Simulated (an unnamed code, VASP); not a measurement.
**Cross-check of InCl between VASP and the unnamed code**

Wanted: the spread between two codes on one cell, functional and k mesh.

Main program and level: unnamed code; plane waves, with VASP 6.6.1 beside it; single point at LDA.

## (1) The structure

Symmetry: Cmcm, No. 63, orthorhombic system. Conventional cell: a = 4.327 Å, b = 12.215 Å, c = 4.434 Å, α = 90.00°, β = 90.00°, γ = 90.00°. Nearest to In lie 5 Cl at 2.82 to 3.16 Å. Nearest to Cl lie 5 In at 2.82 to 3.16 Å. Farther neighbours and most contacts between anions are not listed.

## (2) the unnamed code: single point, LDA

The unnamed code runs on its default PAW (the set named soft_2) files.

With cell and atoms fixed, the geometry can't cause a difference; cores, projectors, grids and the points listed under the comparison can.

File input.yaml:

```yaml
crystal:
  lattice:
    - [2.1634359869, -6.1076366535, 0.0]
    - [2.1634359869, 6.1076366535, 0.0]
    - [0.0, 0.0, 4.43369647]
  atoms:
    - { symbol: In, position: [0.60969874, 0.39030126, 0.25] }
    - { symbol: In, position: [0.39030126, 0.60969874, 0.75] }
    - { symbol: Cl, position: [0.1595731, 0.8404269, 0.75] }
    - { symbol: Cl, position: [0.8404269, 0.1595731, 0.25] }
hamiltonian:
  xc: lda
  pseudopotentials: { kind: paw }
kpoints:
  mp_grid: { grid: [5, 5, 4] }
scf:
  occupations: { method: gaussian, width: 0.01 }
  n_extra_bands: 5
output:
  forces: true
  stress: true
  eigenvalues: true
```

On the command line:

```sh
$ dft run input.yaml --threads 2 --pin off --max-ram 4608MiB --backend cpu --events-out ev --progress --plain --runs-dir out
```

Numbers of over 12 decimals in the logs are rounded to 6 here.

The log of the run:

```text
scf.n_extra_bands = 5 over 20 filled bands (N_el = 40.0): the run solves 25 bands
Engine: dft, aarch64-unknown-linux-gnu
Pseudopotentials: kind: paw
Pseudopotential: In, paw, valence charge 13, recommended cutoff 420 eV (normal), In.paw
Pseudopotential: Cl, paw, valence charge 7, recommended cutoff 420 eV (normal), Cl.paw
Functional definition: SPW92
  exchange = slater_x
  correlation = pw_c
Crystal: 4 atoms, lattice volume = 117.169 Å³
Basis set: ecut = 420 eV, 2269 PW (Γ)
Bands: 25, of which v1, the nominal top of the filled ones, is band 20 counted from 1 (19 counted from 0)
Symmetry: 8 space group operations
Space group: Cmcm (ITA 63), of the structure as read, at distance tolerance 4.9e-5 Å
k-points: 27 of 100
Non-local potential: In, projectors of the file, l = 0: 2, l = 1: 2, l = 2: 2, l = 3: 2
Non-local potential: Cl, projectors of the file, l = 0: 2, l = 1: 2, l = 2: 2
PAW form: soft (Blöchl's): semilocal exchange-correlation on the pseudo side does not see the compensation charge
PAW frozen core: In, regenerated for the run's functional, and the local potential with it (the file was generated under x = pbe(κ = 0.804, μ = 0.219515), c = pbe(β = 0.066725))
PAW frozen core: Cl, regenerated for the run's functional, and the local potential with it (the file was generated under x = pbe(κ = 0.804, μ = 0.219515), c = pbe(β = 0.066725))
PAW one-centre angular grid: In, 590 points (default); XC on 64 Gauss nodes
PAW one-centre angular grid: Cl, 110 points (default); XC on 64 Gauss nodes
Initial density: superposition of atomic densities (neutral atoms: chi_scale 0, normalization atom), corrected by the library's trained network
Initial wavefunctions: pseudopotential atomic-orbital guess
Functional: x = slater, c = lda
SCF iter   1: F=—  HF=-13005.420884 eV  |F-HF|=—  |Δ(HF+E_count)|=         —  Δρ=6.88e-3  dr2=6.54e-2  ethr=1.77e-3  ⟨swp⟩=7.1  Hψ=3114  notcnv=0
preconditioner: auto → Resta (q_TF=auto, 2.281 Å⁻¹)  ε∞=3.7  [insulator: Δε(μ)=1.304 eV  Ē_g=13.125 eV  σ=0.010 eV  W_gap=1.00  n_scr=26 (ndim 8)  ℏωp=21.7 eV  f_vac=0.019  D(μ)=0.00/eV (n_scr^D=0)  ε∞_Penn≈3.7]
SCF iter   2: F=—  HF=-13005.397539 eV  |F-HF|=—  |Δ(HF+E_count)|=   2.33e-2  Δρ=2.91e-3  dr2=9.27e-3  ethr=1.64e-4  ⟨swp⟩=2.8  Hψ=1359  notcnv=0  defer=27
SCF iter   3: F=—  HF=-13005.394533 eV  |F-HF|=—  |Δ(HF+E_count)|=   3.01e-3  Δρ=7.35e-4  dr2=5.74e-4  ethr=2.32e-5  ⟨swp⟩=2.6  Hψ=1236  notcnv=0  defer=27
SCF iter   4: F=—  HF=-13005.394399 eV  |F-HF|=—  |Δ(HF+E_count)|=   1.34e-4  Δρ=1.89e-4  dr2=5.12e-5  ethr=1.43e-6  ⟨swp⟩=3.0  Hψ=1170  notcnv=0  defer=27
SCF iter   5: F=—  HF=-13005.394394 eV  |F-HF|=—  |Δ(HF+E_count)|=   5.07e-6  Δρ=4.90e-5  dr2=3.59e-6  ethr=1.28e-7  ⟨swp⟩=2.9  Hψ=1187  notcnv=0  defer=27
SCF iter   6: F=—  HF=-13005.394395 eV  |F-HF|=—  |Δ(HF+E_count)|=   1.07e-6  Δρ=9.99e-6  dr2=1.43e-7  ethr=8.98e-9  ⟨swp⟩=2.7  Hψ=1157  notcnv=0  defer=27
SCF iter   7: F=-13005.394395 eV  HF=-13005.394395 eV  |F-HF|=4.92e-9  |Δ(HF+E_count)|=   8.82e-9  Δρ=2.76e-6  dr2=9.72e-9  ethr=2.50e-10  ⟨swp⟩=8.6  Hψ=2726  notcnv=0
SCF 1 converged in 7 iterations: F = -13005.394395 eV  dr2 = 9.72e-9
  greatest PAW one-centre occupation: 0.984 electrons in one spin orbital (limit 2), on the In atom at site 1 (counted from 0), in its partial waves of l = 2
SCF converged after 7 iterations
Free energy (F): -13005.394395 eV
Harris-Foulkes:  -13005.394395 eV  (|F-HF|=4.92e-9)
Internal energy: -13005.394395 eV  (E = F + TS)
E sigma→0 (E₀):  -13005.394395 eV
Fermi energy:    5.420775 eV
--- Per-component energies (eV) ---
  E_band       = -189.826483
  E_kinetic    = 798.512124
  E_local      = -3054.039620  (includes V_loc(G=0)·N_el)
  E_nonlocal   = 799.016875
  E_hartree    = 1147.996758
  E_xc         = -638.383877
  E_vxc        = -443.559516  (∫ρ·V_xc dr)
  E_paw        = -9270.680343  (= ΣΔE_a)
  E_vpaw       = -585.753599  (= ΣTr[D̂ρ^β])
  E_aug_tail   = 0.000250  (compensation charges beyond the density's cutoff)
  E_ewald      = -2788.766618
  E_core_change = 0.950056  (= ΣΔE_core)
  E_smearing   = -0.000000  (= −TS)
  E_closure    = 0.000000  (closes the sum)
  Σ components = -13005.394395   (vs F -13005.394395, Δ=0.00e0)
--- Forces (eV/Å), atoms counted from 1 ---
  atom   1  In    -0.00000000    -0.15675453     0.00000000
  atom   2  In     0.00000000     0.15675453     0.00000000
  atom   3  Cl    -0.00000000     0.02308223     0.00000000
  atom   4  Cl     0.00000000    -0.02308223     0.00000000
  max |Σ_I F_I| component: 3.12e-17 eV/Å
--- Stress (GPa, compression-positive) ---
       -2.691723      -0.000000       0.000000
       -0.000000      -2.431598      -0.000000
        0.000000      -0.000000      -2.798522
  P = ⅓ Tr σ = -2.6406 GPa (-26.406 kbar)
--- Band table (eV; the first three rows and the last of 27) ---
  k-point 0: bands = [... 16 lower, 1.5287, 2.0922, 2.1711, 3.9445, 8.3620, 9.0828, 9.1216, 9.7803, ... 1 higher]
  k-point 1: bands = [... 16 lower, 1.7266, 2.1577, 2.8827, 4.0369, 7.4530, 8.6810, 8.8259, 8.8465, ... 1 higher]
  k-point 2: bands = [... 16 lower, 2.0813, 2.0813, 3.7976, 3.7976, 7.1262, 7.1262, 8.6786, 8.6786, ... 1 higher]
  k-point 26: bands = [... 16 lower, 2.0793, 2.0793, 3.8432, 3.8432, 6.7250, 6.7250, 8.9677, 8.9677, ... 1 higher]
```

It took 3 s on 2 threads of Arm Neoverse V2, shared host; peak memory 0.38 GiB; 5.2 s of CPU time.

In the SCF lines HF is the Harris–Foulkes energy and dr2 the Hartree energy of the density residual, in eV; the loop may stop once dr2 is under the threshold and the program's other checks hold. Hψ counts applications of the Hamiltonian.

The run ends at a pressure of -2.64 GPa, with forces up to 0.16 eV/Å.

## (3) VASP: single point, LDA

The same cell, functional (in two slightly different forms), mesh and smearing now go to VASP, with its own data sets and cutoff.

Lines of VASP's logs that name or quote its potential files are left out.

File INCAR:

```
SYSTEM = InCl
PREC = Accurate
ENCUT = 400
EDIFF = 1E-07
NELM = 100
ISMEAR = 0
SIGMA = 0.01
LREAL = .FALSE.
ALGO = Normal
GGA = CA
NBANDS = 26
LORBIT = 11
LWAVE = .FALSE.
LCHARG = .FALSE.
KPAR = 2
```

File POSCAR:

```
InCl
1.0
    2.1634359869     -6.1076366535      0.0000000000
    2.1634359869      6.1076366535      0.0000000000
    0.0000000000      0.0000000000      4.4336964700
In Cl
2 2
Direct
    0.6096987400      0.3903012600      0.2500000000
    0.3903012600      0.6096987400      0.7500000000
    0.1595731000      0.8404269000      0.7500000000
    0.8404269000      0.1595731000      0.2500000000
```

File KPOINTS:

```
Automatic mesh
0
Gamma
5 5 4
0 0 0
```

The projector-augmented-wave data sets are In_d and Cl (PBE family, release 64).

On the command line:

```sh
$ mpirun -np 2 vasp_std
```

The log of the run:

```text
[banner, memory and clock lines left out]
running    2 mpi-ranks, on    1 nodes
 distrk:  each k-point on    1 cores,    2 groups
 distr:  one band on    1 cores,    1 groups

 POSCAR found type information on POSCAR InCl
 POSCAR found :  2 types and       4 ions
|                                                                             |
|               ----> ADVICE to this user running VASP <----                  |
|                                                                             |
|     You enforced a specific xc type in the INCAR file but a different       |
|     [... a line on the potential file left out ...]
|     I HOPE YOU KNOW WHAT YOU ARE DOING!                                     |
|                                                                             |

 LDA part: xc-table for (Slater(with rela. corr.)+CA(PZ))
 , standard interpolation
 POSCAR, INCAR and KPOINTS ok, starting setup
 FFT: planning ... GRIDC
 FFT: planning ... GRID_SOFT
 FFT: planning ... GRID
 WAVECAR not read
 entering main loop
       N       E                     dE             d eps       ncg     rms          rms(c)
DAV:   1     0.346385892358E+03    0.34639E+03   -0.16493E+04  1420   0.145E+03
DAV:   2     0.334841680188E+02   -0.31290E+03   -0.30591E+03  1454   0.367E+02
DAV:   3    -0.124408522882E+02   -0.45925E+02   -0.45114E+02  1862   0.150E+02
DAV:   4    -0.144302939112E+02   -0.19894E+01   -0.19831E+01  1692   0.333E+01
DAV:   5    -0.144983929277E+02   -0.68099E-01   -0.68079E-01  1928   0.584E+00    0.603E+00
DAV:   6    -0.140730754761E+02    0.42532E+00   -0.93152E-01  2152   0.877E+00    0.326E+00
DAV:   7    -0.140563325975E+02    0.16743E-01   -0.26989E-01  1748   0.367E+00    0.121E+00
DAV:   8    -0.140540344281E+02    0.22982E-02   -0.27892E-02  1994   0.139E+00    0.525E-01
DAV:   9    -0.140536493602E+02    0.38507E-03   -0.27304E-03  1880   0.457E-01    0.145E-01
DAV:  10    -0.140537263263E+02   -0.76966E-04   -0.51389E-04  1952   0.130E-01    0.126E-01
DAV:  11    -0.140537350690E+02   -0.87428E-05   -0.39182E-05  1868   0.762E-02    0.187E-02
DAV:  12    -0.140537337501E+02    0.13189E-05   -0.17055E-05  2010   0.280E-02    0.110E-02
DAV:  13    -0.140537337857E+02   -0.35529E-07   -0.21240E-06  1702   0.119E-02    0.785E-03
DAV:  14    -0.140537337627E+02    0.22964E-07   -0.26052E-07  1212   0.356E-03
   1 F= -.14053734E+02 E0= -.14053734E+02  d E =-.139435E-55
```

Hardware: 2 MPI ranks of Intel Xeon 6975P-C (Granite Rapids), shared host.

From OUTCAR (step 3):

```text
ion  position               nearest neighbor table
   1  0.610  0.390  0.250-   4 2.82   3 3.16   3 3.16   3 3.16   3 3.16   2 3.48   2 3.48
   2  0.390  0.610  0.750-   3 2.82   4 3.16   4 3.16   4 3.16   4 3.16   1 3.48   1 3.48
   3  0.160  0.840  0.750-   2 2.82   1 3.16   1 3.16   1 3.16   1 3.16
   4  0.840  0.160  0.250-   1 2.82   2 3.16   2 3.16   2 3.16   2 3.16

  LATTYP: Found a base centered orthorhombic cell.
 ALAT       =     4.3268719738
 B/A-ratio  =     2.8231187289
 C/A-ratio  =     1.0246886196

 Subroutine GETGRP returns: Found  8 space group operations
 (whereof  4 operations were pure point group operations)

The static configuration has the point symmetry C_2h.
 The point group associated with its full space group is D_2h.

 Found     27 irreducible k-points:

   k-points           NKPTS =     27   k-points in BZ     NKDIM =     27   number of bands    NBANDS=     26

   dimension x,y,z NGX =    42 NGY =   42 NGZ =   30
   dimension x,y,z NGXF=    84 NGYF=   84 NGZF=   60

   ENCUT  =  400.0 eV  29.40 Ry    5.42 a.u.  10.57 10.57  7.23*2*pi/ulx,y,z

   NELECT =      40.0000    total number of electrons

 k-points in reciprocal lattice and weights: Automatic mesh
   0.00000000  0.00000000  0.00000000       0.010
   0.20000000  0.00000000  0.00000000       0.040
   0.40000000 -0.00000000  0.00000000       0.040
   0.20000000  0.20000000  0.00000000       0.020
   0.40000000  0.20000000  0.00000000       0.040
  -0.40000000  0.20000000  0.00000000       0.040
  -0.20000000  0.20000000  0.00000000       0.020
   0.40000000  0.40000000  0.00000000       0.020
  -0.40000000  0.40000000  0.00000000       0.020
[...]
0.40000000  0.40000000  0.50000000       0.020
  -0.40000000  0.40000000  0.50000000       0.020

 average (electrostatic) potential at core
       1 -97.0471       2 -97.0471       3 -92.2154       4 -92.2154

 E-fermi :   3.1482

 k-point     1 :       0.0000    0.0000    0.0000
  band No.  band energies     occupation
    ...
     16      -0.4693      2.00000
     17      -0.2066      2.00000
     18       0.3591      2.00000
     19       0.4380      2.00000
     20       2.2332      2.00000
     21       6.6369      0.00000
     22       7.3613      0.00000
     23       7.3995      0.00000
     24       8.0693      0.00000
     25       9.1738      0.00000
    ...

 k-point     2 :       0.2000    0.0000    0.0000
  band No.  band energies     occupation
    ...
     16      -0.2910      2.00000
     17       0.1149      2.00000
     18       0.4567      2.00000
     19       1.0804      2.00000
     20       2.4018      2.00000
     21       5.4638      0.00000
     22       6.9569      0.00000
     23       7.3774      0.00000
     24       7.5828      0.00000
     25       8.5140      0.00000
    ...

 k-point     3 :       0.4000   -0.0000    0.0000
  band No.  band energies     occupation
    ...
     16       0.1054      2.00000
     17       0.2580      2.00000
     18       0.4066      2.00000
     19       1.6167      2.00000
     20       2.9321      2.00000
     21       4.7387      0.00000
     22       5.9033      0.00000
     23       6.1880      0.00000
     24       6.8368      0.00000
     25       7.8230      0.00000
    ...

  Total       -1.9528277     -1.7509419     -2.0366563      0.0000000      0.0000000      0.0000000
  in kB      -26.7030777    -23.9424789    -27.8493540      0.0000000      0.0000000      0.0000000
  external PRESSURE =     -26.1649702 kB  Pullay stress =       0.0000000 kB

  energy-cutoff  :      400.00
  volume of cell :      117.17
      direct lattice vectors                 reciprocal lattice vectors
     2.163435987 -6.107636654  0.000000000     0.231113841 -0.081864726  0.000000000
     2.163435987  6.107636654  0.000000000     0.231113841  0.081864726  0.000000000
     0.000000000  0.000000000  4.433696470     0.000000000  0.000000000  0.225545435

 POSITION                                       TOTAL-FORCE (eV/Angst)
 -----------------------------------------------------------------------------------
      2.16344     -1.34000      1.10842         0.000000     -0.138974     -0.000000
      2.16344      1.34000      3.32527         0.000000      0.138974      0.000000
      2.16344      4.15841      3.32527         0.000000      0.028019      0.000000
      2.16344     -4.15841      1.10842         0.000000     -0.028019      0.000000
 -----------------------------------------------------------------------------------
    total drift:                                0.000000      0.000000      0.000000

  FREE ENERGIE OF THE ION-ELECTRON SYSTEM (eV)
  ---------------------------------------------------
  free  energy   TOTEN  =       -14.0537337627 eV

  energy  without entropy=      -14.0537337627  energy(sigma->0) =      -14.05373376

 total charge
# of ion       s       p       d       tot
------------------------------------------
    1        1.156   0.204   9.857  11.218
    2        1.156   0.204   9.857  11.218
    3        1.590   3.429   0.000   5.019
    4        1.590   3.429   0.000   5.019
--------------------------------------------------
tot          5.493   7.267  19.714  32.474

[... 3 further parts left out ...]
```

The PAW data sets were made with PBE, though LDA sets exist; this is a small mismatch.

## (4) Differences

Known differences besides the potentials themselves: the two LDA forms differ slightly; the cutoff is 420 eV in the unnamed code and 400 eV in VASP; the unnamed code makes its cores anew for this functional, VASP keeps those of its PBE data sets; VASP's log shows a relativistic correction to its local exchange, the unnamed code's none. Total energies have different zeros and are not compared.

Compared:

| quantity | unnamed code | VASP | difference |
| --- | --- | --- | --- |
| pressure (GPa) | -2.64 | -2.62 | -0.02 |
| gap on the k mesh (eV) | 1.359 | 1.333 | +0.026 |

Forces (eV/Å; atoms numbered as in POSCAR):

| atom | unnamed code x, y, z | VASP x, y, z |
| --- | --- | --- |
| In1 | 0.000, -0.157, 0.000 | 0.000, -0.139, 0.000 |
| In2 | 0.000, 0.157, 0.000 | 0.000, 0.139, 0.000 |
| Cl3 | 0.000, 0.023, 0.000 | 0.000, 0.028, 0.000 |
| Cl4 | 0.000, -0.023, 0.000 | 0.000, -0.028, 0.000 |

The forces differ by 7.5 meV/Å r.m.s., which is 13.0 % of the r.m.s. force of 0.06 eV/Å (both taken over all components). A gap on the mesh is an upper bound, since the band edges may lie between its points. The unnamed code's pressure holds a Pulay correction of 0.01 GPa; VASP's holds none.

## (5) What the set-up changes

Further runs change the set-up of one program: the unnamed code's method, potentials or start, or VASP's data sets, cutoff or form of LDA. The table gives the unnamed code less VASP for each quantity, since a change that brings one quantity closer may part another.

| run | r.m.s. force difference (meV/Å) | pressure (GPa) | gap on the k mesh (eV) |
| --- | --- | --- | --- |
| as above | 7.5 | -0.024 | 0.026 |
| unnamed code's all-electron LAPW method | 7.3 | -0.019 | 0.026 |

The further unnamed-code run took 17 s on 2 threads of Arm Neoverse V2, shared host.

## (6) Outcome

```yaml
r_m_s_force_difference_single_point_lda: 7.5 meV/Å
```

The r.m.s. force difference is 7.5 meV/Å (single point, LDA), within the 12 meV/Å picked in this series as the mark of a large difference. For single point, LDA, no further run moves any of the tabulated differences by more than a quarter of its size. Such differences can come from data sets, numerical settings and the points named under the comparisons, not from the functional's error against experiment.

[Lines on the potential files, build, host, timing and source positions are cut from VASP's logs without a mark.]

[Logs are printed without paths, hosts, clocks, repeated set-up lines and the standing remarks that a program may print on its own settings, such as how far it seeks lower states.]

[Hosts, paths, dates, database ids (printed as entryN), source tags and the programs' standing remarks are cut or masked in the printed files.]

[VASP's PBE data sets in a run with another functional are called a small mismatch above; for pressures it isn't always small: they can move by 1 GPa and more.]
